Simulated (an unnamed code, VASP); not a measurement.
## Ti8O15 (V_O): VASP beside the unnamed code

One calculation is typed for both programs; each brings its own data sets. How far apart do they land? The cell is taken from a series of runs on this material, whose earlier steps may have relaxed, scaled, displaced or heated it; both programs get it as it stands.

Program: the unnamed code. Level of theory: plane waves, with VASP 6.6.1 beside it; HSE06. Results are calculated unless marked as measured.

In doubt: where a d or f shell is part filled, a hybrid can land on a higher state, so the values of those runs are not to be relied on.

## 1. Set-up

The cell holds 23 atoms: 8 Ti and 15 O. Cell: a = 7.598 Å, b = 7.598 Å, c = 5.543 Å, α = 110.0°, β = 110.0°, γ = 90.0°. It derives from TiO2 (TiO2 (I4_1/amd)). Nearest the centre at fractional (0.603, 0.603, 0.413): Ti8 at 1.98 Å, Ti4 at 2.07 Å, Ti7 at 2.12 Å, O15 at 2.27 Å, O22 at 2.36 Å, O20 at 2.62 Å, O23 at 2.62 Å, O16 at 2.68 Å. The cell carries charge +1.

Coordinates:

```xyz
23
Lattice="0.0000 -7.5984 0.0000 7.5984 0.0000 0.0000 -1.8996 1.8996 4.8489" Properties=species:S:1:pos:R:3 pbc="T T T"
Ti    0.0699    0.0112    0.0451
Ti   -0.0585   -1.8981    2.3841
Ti    1.9434   -5.6360    4.8479
Ti    3.8062   -1.7673    2.3901
Ti    0.0129   -3.8076    0.0173
Ti   -0.0826   -5.6571    2.4391
Ti    1.9136   -1.9434    4.7294
Ti    3.7506   -5.7151    2.5066
O    -0.0540   -1.9284    4.3596
O     0.1481    0.0153    2.0233
O    -0.1604   -1.9114    0.4112
O     1.9154   -2.0532    2.8087
O     3.7897   -1.9646    4.3659
O     3.7018    0.0229    2.0392
O     3.7949   -2.0690    0.5281
O     5.6636   -2.0360    2.7842
O    -0.0083    1.7072    4.4091
O     0.1048   -3.8031    1.9603
O    -0.1421   -5.7292    0.4636
O     1.9256   -5.3877    2.9089
O     3.7526   -5.8322    4.4933
O     3.7845   -5.6536    0.5498
O     5.6565   -5.4297    2.8807
```

## 2. The unnamed code: single point, HSE06

The unnamed code runs on its default PAW (the set named soft_2) files.

With cell and atoms fixed, the geometry can't cause a difference; cores, projectors, grids and the points listed under the comparison can.

input.yaml reads:

```yaml
crystal:
  checkpoint: "../qp1_M1.relax.run"
  host: checkpoint
total_charge: 1
basis:
  ecutwfc: 420
  xc_grid: 2
hamiltonian:
  xc: hse06
kpoints:
  mp_grid: { grid: [1, 1, 1] }
magnetization:
  spin_polarized: true
  initial_magnetization: 1
  spin_locking: { lock_magnetization: hard }
scf:
  occupations: { method: fixed }
  max_iter: 60
output:
  forces: true
  charged_corrections:
    epsilon: [6.85, 6.85, 6.28]
    static_epsilon: [61.3, 61.3, 29.32]
    defect_position: [0.603241, 0.603241, 0.412964]
  eigenvalues: true
  eigenstates: { localisation: true }
  populations: true
  efg: {}
  write_density: true
  write_potential: true
  volumetric_format: npy
checkpoint:
  read: "../qp1_M1.relax.run"
  write: "../qp1_M1.hyb.run"
  compress: false
  write_wavefunctions: false
  write_every: 100000
```

Started as:

```
dft run input.yaml --threads 4 --pin off --max-ram 9420MiB --backend cpu --events-out ev --progress --plain --runs-dir out
```

Numbers of over 12 decimals in the logs are rounded to 6 here.

Log:

```text
Warning: checkpoint.read: hamiltonian.xc differs: saved pbe, current hse06; the SCF iterates under this deck's functional from the saved state
crystal.checkpoint: the structure is that of <dir>, a `relax` run, at its step 15: its result, under pbe at a charge of 1 e; 23 atoms read, 0 with a starting moment; this deck's functional is hse06; crystal.structure_sha256 for this input is
exact exchange: scf.exx.singularity resolves to wigner_seitz, which cuts the screened interaction at the faces of the exchange supercell's Wigner-Seitz cell, so that each pair interacts once, at the shortest of its separations (the periodic images that this leaves out come, for a point-like exchange hole, to about 0.238 eV on a filled level). The cut falls within the interaction's reach, and what an exchange supercel [...]
Engine: dft, aarch64-unknown-linux-gnu
Pseudopotentials: kind: paw
Pseudopotential: Ti, paw, valence charge 12, recommended cutoff 420 eV (normal), Ti.paw
Pseudopotential: O, paw, valence charge 6, recommended cutoff 420 eV (normal), O.paw
Functional definition: HSE06
  parameter a = 0.25
  parameter omega = 0.11/bohr
  exchange = pbe_x - a*pbe_x_sr(omega) + a*exact_x_sr(omega)
  correlation = pbe_c
davidson cushion auto → on  (no smearing: the cushion is to keep the highest requested band from converging to the state above it; pin scf.eigensolver.cushion to override)
Crystal: 23 atoms, lattice volume = 279.953 Å³
Basis set: ecut = 420 eV, 5473 PW (Γ), exchange–correlation on 108×108×80 points (8 copies of the dense FFT grid, shifted against one another)
Bands: 116, of which v1, the nominal top of the filled ones, is band 93 counted from 1 (92 counted from 0)
Symmetry: 1 space group operations
Space group: P1 (ITA 1), of the structure as read, at distance tolerance 6.5e-5 Å
Magnetic group: BNS 1.1 (UNI 1), of the structure as read, at distance tolerance 6.5e-5 Å
k-points: 1
Non-local potential: Ti, projectors of the file, l = 0: 3, l = 1: 2, l = 2: 3, l = 3: 1
Non-local potential: O, projectors of the file, l = 0: 2, l = 1: 2, l = 2: 1
PAW form: soft (Blöchl's): semilocal exchange-correlation on the pseudo side does not see the compensation charge
PAW frozen core: Ti, regenerated for the run's functional, and the local potential with it (the file was generated under x = pbe(κ = 0.804, μ = 0.219515), c = pbe(β = 0.066725))
PAW frozen core: O, regenerated for the run's functional, and the local potential with it (the file was generated under x = pbe(κ = 0.804, μ = 0.219515), c = pbe(β = 0.066725))
PAW one-centre angular grid: Ti, 590 points (default); XC on 64 Gauss nodes
PAW one-centre angular grid: O, 110 points (default); XC on 96 Gauss nodes
Initial density: read from a saved state, or passed on in memory by an earlier SCF of this step, an earlier step, the calling program or the single point that the run made first
Starting moments: Σ|m| = 1 μB on 23 of 23 sites; this step starts from the density that it was given
Initial wavefunctions: pseudopotential atomic-orbital guess
Functional: x = pbe(κ = 0.804, μ = 0.219515), c = pbe(β = 0.066725), warm-up for x = pbe(κ = 0.804, μ = 0.219515) + 0.25 (exact − pbe) at short range (hse, ω = 0.207870 Å⁻¹), c = pbe(β = 0.066725); HSE06 as pw.x's `hse` composes it (authors' and Libxc's form: `xc: wpbeh`)
iter 1 solved again at ethr=2.43e-6 eV; its pass at ethr=1.00e-1 eV (dr2=4.50e-3 eV) is discarded
SCF iter   1: F=—  HF=-28550.067540 eV  |F-HF|=—  |Δ(HF+E_count)|=         —  Δρ=2.13e-4 (↑2.13e-4 ↓1.93e-4)  dr2=3.11e-4  dr2_m=1.42e-6  M=1.000 μB ∫|m|=1.131 μB  β_m=0.30  ethr=2.43e-6  ⟨swp⟩=7.5  Hψ=1941  notcnv=0
preconditioner: auto → none  [insulator: Δε(μ)=0.339 eV  Ē_g=9.575 eV  n_scr=72 (ndim 8)  ℏωp=24.4 eV  f_vac=0.116]
SCF iter   2: F=—  HF=-28550.067445 eV  |F-HF|=—  |Δ(HF+E_count)|=   9.47e-5  Δρ=1.12e-4 (↑1.12e-4 ↓1.07e-4)  dr2=1.04e-4  dr2_m=3.43e-7  M=1.000 μB ∫|m|=1.132 μB  β_m=0.32  ethr=1.68e-7  ⟨swp⟩=4.0  Hψ=624  notcnv=0
[...]
atom  18  O     -0.12596308    -0.22351502     0.38763530
  atom  19  Ti     0.08440765    -0.32993198    -0.38313396
  atom  20  Ti    -0.03054831     0.19991195     0.09461081
  atom  21  O     -0.27338489     0.15233323     0.03496940
  atom  22  O      0.01144921     0.01897114    -0.25843535
  atom  23  O      0.29777399    -0.24185369     0.26227878
  max |Σ_I F_I| component: 8.54e-6 eV/Å
--- PAW observables at the nuclei: V_zz in 10²¹ V/m², potentials from the cell's mean, atoms counted from 1 ---
  atom   1  Ti V_zz =    +2.265916   η = 0.6459   by run symmetry: allowed
            electrostatic potential = -2523.592214 V   contact ρ = 56736.450967 e/Å³   contact ρ_s (e/Å³): all electrons +0.002568, valence +0.005168
  atom   2  Ti V_zz =    +1.698508   η = 0.6852   by run symmetry: allowed
            electrostatic potential = -2523.659565 V   contact ρ = 56737.010595 e/Å³   contact ρ_s (e/Å³): all electrons +0.032174, valence +0.037000
  atom   3  O  V_zz =    -2.594646   η = 0.6911   by run symmetry: allowed
            electrostatic potential = -622.658624 V   contact ρ = 2153.146112 e/Å³   contact ρ_s (e/Å³): all electrons -0.003790, valence -0.006240
  atom   4  O  V_zz =    +2.355649   η = 0.4080   by run symmetry: allowed
            electrostatic potential = -622.571640 V   contact ρ = 2153.282292 e/Å³   contact ρ_s (e/Å³): all electrons +0.010776, valence +0.009753
  atom   5  O  V_zz =    -3.042762   η = 0.6561   by run symmetry: allowed
            electrostatic potential = -622.687291 V   contact ρ = 2153.394010 e/Å³   contact ρ_s (e/Å³): all electrons -0.000875, valence -0.002023
  atom   6  O  V_zz =    -3.063953   η = 0.3768   by run symmetry: allowed
            electrostatic potential = -622.619923 V   contact ρ = 2153.519737 e/Å³   contact ρ_s (e/Å³): all electrons +0.193841, valence +0.195821
  atom   7  Ti V_zz =    +5.375026   η = 0.4843   by run symmetry: allowed
            electrostatic potential = -2523.301488 V   contact ρ = 56735.868800 e/Å³   contact ρ_s (e/Å³): all electrons +0.473696, valence +0.565291
  atom   8  Ti V_zz =    +7.892748   η = 0.3371   by run symmetry: allowed
            electrostatic potential = -2523.871612 V   contact ρ = 56737.372496 e/Å³   contact ρ_s (e/Å³): all electrons +0.162358, valence +0.269262
  atom   9  O  V_zz =    -2.750624   η = 0.4221   by run symmetry: allowed
            electrostatic potential = -622.713130 V   contact ρ = 2153.310446 e/Å³   contact ρ_s (e/Å³): all electrons -0.008167, valence -0.013591
  atom  10  O  V_zz =    +2.942616   η = 0.5586   by run symmetry: allowed
            electrostatic potential = -622.211835 V   contact ρ = 2153.391822 e/Å³   contact ρ_s (e/Å³): all electrons +0.494469, valence +0.515892
  atom  11  O  V_zz =    +4.601777   η = 0.9494   by run symmetry: allowed
            electrostatic potential = -622.260880 V   contact ρ = 2153.660898 e/Å³   contact ρ_s (e/Å³): all electrons +0.014617, valence +0.000336
  atom  12  O  V_zz =    +1.850370   η = 0.5624   by run symmetry: allowed
            electrostatic potential = -622.695611 V   contact ρ = 2153.171187 e/Å³   contact ρ_s (e/Å³): all electrons +0.054062, valence +0.054762
  atom  13  Ti V_zz =    -1.214202   η = 0.8817   by run symmetry: allowed
            electrostatic potential = -2523.665681 V   contact ρ = 56736.545422 e/Å³   contact ρ_s (e/Å³): all electrons +0.002951, valence +0.006855
  atom  14  Ti V_zz =    -2.965723   η = 0.9884   by run symmetry: allowed
            electrostatic potential = -2523.504235 V   contact ρ = 56736.372884 e/Å³   contact ρ_s (e/Å³): all electrons -0.009958, valence -0.009114
  atom  15  O  V_zz =    +2.465884   η = 0.9994   by run symmetry: allowed
            electrostatic potential = -622.475547 V   contact ρ = 2153.357053 e/Å³   contact ρ_s (e/Å³): all electrons +0.001196, valence +0.004298
  atom  16  O  V_zz =    -3.239540   η = 0.5621   by run symmetry: allowed
            electrostatic potential = -622.711884 V   contact ρ = 2153.331653 e/Å³   contact ρ_s (e/Å³): all electrons -0.000921, valence +0.001291
  atom  17  O  V_zz =    +2.180092   η = 0.6745   by run symmetry: allowed
            electrostatic potential = -622.654600 V   contact ρ = 2153.293098 e/Å³   contact ρ_s (e/Å³): all electrons +0.005220, valence +0.004457
  atom  18  O  V_zz =    +1.690092   η = 0.6726   by run symmetry: allowed
            electrostatic potential = -622.528077 V   contact ρ = 2153.685881 e/Å³   contact ρ_s (e/Å³): all electrons +0.013092, valence -0.011212
  atom  19  Ti V_zz =    +5.285905   η = 0.5127   by run symmetry: allowed
            electrostatic potential = -2523.809121 V   contact ρ = 56736.500631 e/Å³   contact ρ_s (e/Å³): all electrons +0.163552, valence +0.396537
  atom  20  Ti V_zz =    +5.773861   η = 0.4937   by run symmetry: allowed
            electrostatic potential = -2524.407234 V   contact ρ = 56733.292443 e/Å³   contact ρ_s (e/Å³): all electrons +0.323493, valence +1.151949
  atom  21  O  V_zz =    +2.855590   η = 0.7022   by run symmetry: allowed
            electrostatic potential = -622.552474 V   contact ρ = 2153.618268 e/Å³   contact ρ_s (e/Å³): all electrons -0.024244, valence -0.038774
  atom  22  O  V_zz =    +4.362061   η = 0.6771   by run symmetry: allowed
            electrostatic potential = -622.258040 V   contact ρ = 2153.163337 e/Å³   contact ρ_s (e/Å³): all electrons +0.012180, valence -0.019357
  atom  23  O  V_zz =    +2.223229   η = 0.4916   by run symmetry: allowed
            electrostatic potential = -622.474809 V   contact ρ = 2153.323261 e/Å³   contact ρ_s (e/Å³): all electrons +0.002068, valence -0.003475
--- Charged-cell corrections in eV (Makov–Payne, q = +1.000 e, ε = [6.850, 6.850, 6.280] of the electrons, [61.300, 61.300, 29.320] with the ions) ---
  F (periodic)     = -28544.057531  (uncorrected; the corrections below are reported, never added to it)
  E_corr1          = +0.463028  (monopole, q²α_M/2ε̄L, of the cell on which ε is isotropic)
  F Makov-Payne    = n/a  (the rows are of the electrons' constant alone; dft place-levels tells what screens the charge)
  no potential alignment in this run, which stands beside a crystal: run the host's input off dft write-host-input, and read the two finished runs by dft place-levels (neither reads a slab, a wire or a sheet, whose cell leaves a vacuum)
--- Band table (eV) ---
  k-point 0 ↑: bands = [... 89 lower, 5.1707, 5.3218, 5.5176, 8.3404, 9.9296, 10.2277, 10.2736, 10.4361, ... 19 higher]
  k-point 0 ↓: bands = [... 89 lower, 5.1700, 5.3280, 5.5163, 9.9728, 10.2478, 10.3036, 10.5456, 10.5699, ... 19 higher]
--- Löwdin populations: 23 sites ---
  site symbol       q [e]    m [muB]
     0     Ti     10.4400     0.0018
     1     Ti     10.4357     0.0044
     2      O      6.7090    -0.0022
     3      O      6.7208    -0.0002
     4      O      6.6996    -0.0005
     5      O      6.7067     0.0162
     6     Ti     10.4373     0.0600
     7     Ti     10.4796     0.0949
     8      O      6.7057    -0.0048
     9      O      6.7001     0.0494
    10      O      6.7014    -0.0095
    11      O      6.7251     0.0001
    12     Ti     10.4262     0.0014
    13     Ti     10.4285     0.0010
    14      O      6.7052     0.0021
    15      O      6.6687     0.0012
    16      O      6.6971    -0.0003
    17      O      6.6954    -0.0168
    18     Ti     10.5094     0.2091
    19     Ti     10.5658     0.5567
    20      O      6.6871    -0.0074
    21      O      6.7021    -0.0244
    22      O      6.7225    -0.0059
  spilling = 0.003952 (of n_electrons = 185.000000)
```

Elapsed: 55 s, on 4 threads of Arm Neoverse V1, shared host; peak memory 0.85 GiB.

(Part 1 of 2 ends here.)

[Lines on the potential files, build, host, timing and source positions are cut from VASP's logs without a mark.]

[Logs are printed without paths, hosts, clocks, repeated set-up lines and the standing remarks that a program may print on its own settings, such as how far it seeks lower states.]

[Hosts, paths, dates, database ids (printed as entryN), source tags and the programs' standing remarks are cut or masked in the printed files.]

[VASP runs that did not converge can be left out without a line of their own.]
